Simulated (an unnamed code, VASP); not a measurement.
**CaS (Oldhamite): VASP beside the unnamed code**

Wanted: the spread between two codes on one cell, functional and k mesh. The structure shown is the end of the unnamed-code relaxation below.

Program: the unnamed code. Level of theory: plane waves, with VASP 6.6.1 beside it; HSE06. Results are calculated unless marked as measured.

## Step 1: Set-up

Symmetry: Fm-3m, No. 225, cubic system. Conventional cell: a = 5.699 Å, b = 5.699 Å, c = 5.699 Å, α = 90.00°, β = 90.00°, γ = 90.00°. Ca has 6 S at 2.85 Å nearest. S has 6 Ca at 2.85 Å nearest. Farther neighbours and most contacts between anions are not listed.

## Step 2: unnamed code: relaxation, HSE06

The unnamed code runs on its default PAW (the set named soft_2) files.

This run makes the geometry at which the two programs are then compared.

input.yaml reads:

```yaml
crystal:
  lattice:
    - [0.0, 2.8560320317, 2.8560320317]
    - [2.8560320317, 0.0, 2.8560320317]
    - [2.8560320317, 2.8560320317, 0.0]
  atoms:
    - { symbol: Ca, position: [0.0, 0.0, 0.0] }
    - { symbol: S, position: [0.5, 0.5, 0.5] }
kpoints:
  mp_grid: { grid: [6, 6, 6] }
hamiltonian:
  xc: hse06
scf:
  occupations: { method: fixed }
output:
  forces: true
  stress: true
  eigenvalues: true
relax:
  adjacent_minimum: "off"
  f_tol: 0.001
  max_steps: 60
  cell: { stress_tol: 0.01 }
```

Launch:

```sh
$ dft run input.yaml --threads 8 --pin off --max-ram 15360MiB --backend cpu --events-out ev --progress --plain --runs-dir out
```

Numbers of over 12 decimals in the logs are rounded to 6 here.

Output:

```text
Engine: dft, aarch64-unknown-linux-gnu
Pseudopotentials: kind: paw
Pseudopotential: Ca, paw, valence charge 10, recommended cutoff 420 eV (normal), Ca.paw
Pseudopotential: S, paw, valence charge 6, recommended cutoff 420 eV (normal), S.paw
Functional definition: HSE06
  parameter a = 0.25
  parameter omega = 0.11/bohr
  exchange = pbe_x - a*pbe_x_sr(omega) + a*exact_x_sr(omega)
  correlation = pbe_c
davidson cushion auto → on  (no smearing: the cushion is to keep the highest requested band from converging to the state above it; pin scf.eigensolver.cushion to override)
Crystal: 2 atoms, lattice volume = 46.593 Å³
Basis set: ecut = 420 eV, 941 PW (Γ), exchange–correlation on 54×54×54 points (8 copies of the dense FFT grid, shifted against one another)
Bands: 12, of which v1, the nominal top of the filled ones, is band 8 counted from 1 (7 counted from 0)
Symmetry: 48 space group operations
Space group: Fm-3m (ITA 225), of the structure as read, at distance tolerance 3.6e-5 Å
k-points: 16 of 216
Non-local potential: Ca, projectors of the file, l = 0: 3, l = 1: 2, l = 2: 2
Non-local potential: S, projectors of the file, l = 0: 2, l = 1: 2, l = 2: 2
PAW form: soft (Blöchl's): semilocal exchange-correlation on the pseudo side does not see the compensation charge
PAW frozen core: Ca, regenerated for the run's functional, and the local potential with it (the file was generated under x = pbe(κ = 0.804, μ = 0.219515), c = pbe(β = 0.066725))
PAW frozen core: S, regenerated for the run's functional, and the local potential with it (the file was generated under x = pbe(κ = 0.804, μ = 0.219515), c = pbe(β = 0.066725))
PAW one-centre angular grid: Ca, 110 points (default); XC on 64 Gauss nodes
PAW one-centre angular grid: S, 110 points (default); XC on 64 Gauss nodes
Initial density: superposition of atomic densities (neutral atoms: chi_scale 0, normalization atom), corrected by the library's trained network
Initial wavefunctions: pseudopotential atomic-orbital guess
Functional: x = pbe(κ = 0.804, μ = 0.219515), c = pbe(β = 0.066725), warm-up for x = pbe(κ = 0.804, μ = 0.219515) + 0.25 (exact − pbe) at short range (hse, ω = 0.207870 Å⁻¹), c = pbe(β = 0.066725); HSE06 as pw.x's `hse` composes it (authors' and Libxc's form: `xc: wpbeh`)
SCF iter   1: F=—  HF=-2723.260238 eV  |F-HF|=—  |Δ(HF+E_count)|=         —  Δρ=7.40e-4  dr2=3.82e-4  ethr=1.77e-3  ⟨swp⟩=2.1  Hψ=1569  notcnv=0
preconditioner: auto → none  [insulator: Δε(μ)=2.365 eV  Ē_g=9.219 eV  n_scr=14 (ndim 8)  ℏωp=15.4 eV  f_vac=0.000]
iter 2 solved again at ethr=1.32e-7 eV; its pass at ethr=2.39e-6 eV (dr2=2.12e-5 eV) is discarded
SCF iter   2: F=-2723.260195 eV  HF=-2723.260181 eV  |F-HF|=1.37e-5  |Δ(HF+E_count)|=   5.74e-5  Δρ=2.07e-4  dr2=2.10e-5  ethr=1.32e-7  ⟨swp⟩=2.9  Hψ=1110  notcnv=0  defer=3
SCF 1 stopped early in 2 iterations: F = -2723.260195 eV  dr2 = 2.10e-5
  greatest PAW one-centre occupation: 0.995 electrons in one spin orbital (limit 2), on the Ca atom at site 0 (counted from 0), in its partial waves of l = 0
Initial density: handed on by an earlier stage of this run
Initial wavefunctions: those handed on with the density
Functional: x = pbe(κ = 0.804, μ = 0.219515) + 0.25 (exact − pbe) at short range (hse, ω = 0.207870 Å⁻¹), c = pbe(β = 0.066725); HSE06 as pw.x's `hse` composes it (authors' and Libxc's form: `xc: wpbeh`)
Exchange kernel: α = 0.2500, screened, ω = 0.2079 Å⁻¹, Wigner–Seitz truncation, v(0) = 1046.6737 eV·Å³, q-mesh 6×6×6, nearest image of the exchange supercell L = 24.23 Å, pair-density grid 15×15×15, without the augmentation charges, whose exchange is taken in its separable form by FFT convolution over the k-point mesh (sized by the pseudopotential files, 24×24×24 at the most), smooth part of the exact exchange by density-matrix convolution
Frozen-core exchange: fock
SCF iter   1: F=—  HF=-2724.802417 eV  |F-HF|=—  |Δ(HF+E_count)|=         —  Δρ=3.86e-3  dr2=1.23e-2  ethr=1.31e-6  ⟨swp⟩=8.8  Hψ=1198  notcnv=0
preconditioner: auto → none  [insulator: Δε(μ)=3.502 eV  Ē_g=11.154 eV  n_scr=14 (ndim 8)  ℏωp=15.4 eV  f_vac=0.000]
SCF iter   2: F=—  HF=-2724.797350 eV  |F-HF|=—  |Δ(HF+E_count)|=   5.07e-3  Δρ=1.64e-3  dr2=1.26e-3  ethr=1.31e-6  ⟨swp⟩=5.3  Hψ=821  notcnv=0
SCF iter   3: F=—  HF=-2724.802273 eV  |F-HF|=—  |Δ(HF+E_count)|=   4.92e-3  Δρ=9.55e-4  dr2=5.03e-4  ethr=1.31e-6  ⟨swp⟩=4.9  Hψ=747  notcnv=0  defer=4
SCF iter   4: F=—  HF=-2724.802079 eV  |F-HF|=—  |Δ(HF+E_count)|=   1.94e-4  Δρ=3.06e-4  dr2=3.89e-5  ethr=1.31e-6  ⟨swp⟩=4.1  Hψ=587  notcnv=0
SCF iter   5: F=—  HF=-2724.802070 eV  |F-HF|=—  |Δ(HF+E_count)|=   8.57e-6  Δρ=1.98e-5  dr2=9.76e-6  ethr=1.90e-7  ⟨swp⟩=3.1  Hψ=489  notcnv=0
[...]
hybrid outer 1: dexx = +2.882e-4 eV, tail = 1.75e-6 eV
Exchange kernel: α = 0.2500, screened, ω = 0.2079 Å⁻¹, Wigner–Seitz truncation, v(0) = 1046.6645 eV·Å³, q-mesh 6×6×6, nearest image of the exchange supercell L = 24.18 Å, pair-density grid 15×15×15, without the augmentation charges, whose exchange is taken in its separable form by FFT convolution over the k-point mesh (sized by the pseudopotential files, 24×24×24 at the most), smooth part of the exact exchange by density-matrix convolution
Frozen-core exchange: fock
[...]
Exchange kernel: α = 0.2500, screened, ω = 0.2079 Å⁻¹, Wigner–Seitz truncation, v(0) = 1046.6645 eV·Å³, q-mesh 6×6×6, nearest image of the exchange supercell L = 24.18 Å, pair-density grid 15×15×15, without the augmentation charges, whose exchange is taken in its separable form by FFT convolution over the k-point mesh (sized by the pseudopotential files, 24×24×24 at the most), smooth part of the exact exchange by density-matrix convolution
Frozen-core exchange: fock
iter 1 solved again at ethr=7.02e-12 eV; its pass at ethr=1.00e-1 eV (dr2=1.12e-9 eV) is discarded
SCF iter   1: F=—  HF=-2724.802632 eV  |F-HF|=—  |Δ(HF+E_count)|=         —  Δρ=5.30e-6  dr2=1.51e-9  ethr=7.02e-12  ⟨swp⟩=16.2  Hψ=2043  notcnv=1  reapply=12
preconditioner: auto → none  [insulator: Δε(μ)=4.225 eV  Ē_g=11.828 eV  n_scr=14 (ndim 8)  ℏωp=15.4 eV  f_vac=0.000]
SCF iter   2: F=—  HF=-2724.802632 eV  |F-HF|=—  |Δ(HF+E_count)|=   3.71e-9  Δρ=2.63e-6  dr2=4.67e-10  ethr=7.02e-12  ⟨swp⟩=2.8  Hψ=464  notcnv=0
iter 3 solved again at ethr=1.00e-12 eV; its pass at ethr=2.06e-12 eV (dr2=9.57e-13 eV) is discarded
SCF iter   3: F=—  HF=-2724.802632 eV  |F-HF|=—  |Δ(HF+E_count)|=   1.35e-9  Δρ=7.16e-8  dr2=2.18e-11  ethr=1.00e-12  ⟨swp⟩=2.0  Hψ=1024  notcnv=0
SCF iter   4: F=-2724.802632 eV  HF=-2724.802632 eV  |F-HF|=8.19e-12  |Δ(HF+E_count)|=  5.41e-10  Δρ=2.44e-8  dr2=1.04e-13  ethr=1.00e-12  ⟨swp⟩=13.1  Hψ=1043  notcnv=0
SCF 11 converged in 4 iterations: F = -2724.802632 eV  dr2 = 1.04e-13
hybrid outer 1: dexx = +6.628e-10 eV, tail = 2.36e-12 eV
Exchange kernel: α = 0.2500, screened, ω = 0.2079 Å⁻¹, Wigner–Seitz truncation, v(0) = 1046.6645 eV·Å³, q-mesh 6×6×6, nearest image of the exchange supercell L = 24.18 Å, pair-density grid 15×15×15, without the augmentation charges, whose exchange is taken in its separable form by FFT convolution over the k-point mesh (sized by the pseudopotential files, 24×24×24 at the most), smooth part of the exact exchange by density-matrix convolution
Frozen-core exchange: fock
SCF iter   1: F=—  HF=-2724.802632 eV  |F-HF|=—  |Δ(HF+E_count)|=         —  Δρ=2.24e-8  dr2=5.40e-14  ethr=1.00e-12  ⟨swp⟩=11.9  Hψ=928  notcnv=0
preconditioner: auto → none  [insulator: Δε(μ)=3.415 eV  Ē_g=11.049 eV  n_scr=14 (ndim 8)  ℏωp=15.4 eV  f_vac=0.000]
SCF iter   2: F=-2724.802632 eV  HF=-2724.802632 eV  |F-HF|=4.55e-13  |Δ(HF+E_count)|=  4.55e-13  Δρ=8.27e-9  dr2=1.37e-14  ethr=1.00e-12  ⟨swp⟩=2.0  Hψ=448  notcnv=0
SCF 12 converged in 2 iterations: F = -2724.802632 eV  dr2 = 1.37e-14
  Residual-converged pass: ⟨swp⟩=3.0  Hψ=428  notcnv=0  max |occ|·‖R‖ = 9.6e-9 eV (tolerance 1.0e-8 eV)  dr2=1.37e-14  dr2_onsite=2.57e-15  max |Δocc| = 0.0e0
hybrid outer 2: dexx = +1.421e-13 eV, tail = 3.31e-14 eV, Δε = 2.56e-7 eV (about 2.37e-8 eV left of the loop's levels)
relax step   4: F+E_penalty+E_count = -2724.80263240 eV  Δ(F+E_penalty+E_count) = +1.300e-5 eV  max|allowed force component| = 9.203e-31 eV/Å  Δτ_max = 0.0000 Å  P = -0.003 GPa  Ω = 46.266 Å³  stress off target by 2.66e-3 GPa  SCF on the basis re-selected at this cell (its energy is not comparable with the rows above)  (6 SCF iters)
basis re-selected at this cell: Δ(F+E_penalty+E_count) = +1.300e-5 eV, ΔP = +0.000 GPa vs the last step (what re-selecting the basis moved, of the pressure what is left beyond the Pulay correction that the steps carried, after the strain that the cell walked since its last selection, with what the two solves' SCF thresholds leave and, on support functions, any second-order correction that the steps lacked; it is no m [...]
hybrid SCF converged: 2 outer / 6 inner (+0 warm-up), last move |dexx| = 1.42e-13 eV, tail = 3.31e-14 eV
Stability not checked: this state was not tested for a lower state beside it, because the functional holds exact exchange (a hybrid, or Hartree-Fock), whose exchange loop this test does not read (fock_operator; see scf.lower_state_search)
Free energy (F): -2724.802632 eV
Frozen-core exchange: fock
Harris-Foulkes:  -2724.802632 eV  (|F-HF|=4.55e-13)
Internal energy: -2724.802632 eV  (E = F + TS)
E sigma→0 (E₀):  -2724.802632 eV
Fermi energy:    5.319951 eV
--- Per-component energies (eV) ---
  E_band       = -163.054599
  E_kinetic    = 386.194160
  E_local      = -822.358059  (includes V_loc(G=0)·N_el)
  E_nonlocal   = 91.154135
  E_hartree    = 269.639799
  E_xc         = -188.976348
  E_vxc        = -207.715806  (∫ρ·V_xc dr)
  E_exx        = -40.165838  (= α·E_x^exact, valence–valence)
  E_paw        = -1467.033240  (= ΣΔE_a)
  E_vpaw       = -69.276949  (= ΣTr[D̂ρ^β])
  E_aug_tail   = -0.000004  (compensation charges beyond the density's cutoff)
  E_ewald      = -953.011666
  E_core_change = -0.245574  (= ΣΔE_core)
  E_smearing   = -0.000000  (= −TS)
  E_closure    = 0.000000  (closes the sum)
  Σ components = -2724.802632   (vs F -2724.802632, Δ=0.00e0)
--- Forces (eV/Å), atoms counted from 1 ---
  atom   1  Ca     0.00000000    -0.00000000     0.00000000
  atom   2  S      0.00000000    -0.00000000    -0.00000000
  max |Σ_I F_I| component: 6.05e-30 eV/Å
--- Stress (GPa, compression-positive) ---
       -0.002659      -0.000000      -0.000000
       -0.000000      -0.002659      -0.000000
        0.000000      -0.000000      -0.002659
  P = ⅓ Tr σ = -0.0027 GPa (-0.027 kbar)
--- Band table (eV; the first three rows and the last of 16) ---
  k-point 0: bands = [... 4 lower, -7.1720, 5.3200, 5.3200, 5.3200, 10.4889, 10.7983, 10.7983, 10.7983]
  k-point 1: bands = [... 4 lower, -6.9657, 4.2190, 4.9493, 4.9493, 10.7014, 11.2331, 11.2331, 11.8346]
  k-point 2: bands = [... 4 lower, -6.5175, 2.6255, 4.3580, 4.3580, 10.9816, 12.2969, 12.2969, 13.3512]
  k-point 15: bands = [... 4 lower, -6.3729, 3.0377, 3.7848, 3.8263, 10.1554, 12.5999, 12.7489, 13.4580]
--- Relaxed structure (3 steps of the walk, 3 accepted, 1 SCFs on fresh bases) ---
  F+E_penalty+E_count = -2724.80263240 eV   max|allowed force component| = 9.203e-31 eV/Å   (the final SCF, on the basis selected at the relaxed cell)
  cell:  # Å, volume = 46.2657 Å³
    - [0, 2.849332, 2.849332]
    - [2.849332, 0, 2.849332]
    - [2.849332, 2.849332, 0]
  atoms:
    - { symbol: Ca, position: [0, 0, 0] }
    - { symbol: S, position: [0.5, 0.5, 0.5] }
```

Elapsed: 13 s, on 8 threads of Arm Neoverse V2, shared host; peak memory 1 GiB.

In the SCF lines HF is the Harris–Foulkes energy and dr2 the Hartree energy of the density residual, in eV; the loop may stop once dr2 is under the threshold and the program's other checks hold. Hψ counts applications of the Hamiltonian.

(Part 1 of 2 ends here.)

[Lines on the potential files, build, host, timing and source positions are cut from VASP's logs without a mark.]

[Logs are printed without paths, hosts, clocks, repeated set-up lines and the standing remarks that a program may print on its own settings, such as how far it seeks lower states.]

[Hosts, paths, dates, database ids (printed as entryN), source tags and the programs' standing remarks are cut or masked in the printed files.]

[VASP runs that did not converge can be left out without a line of their own.]
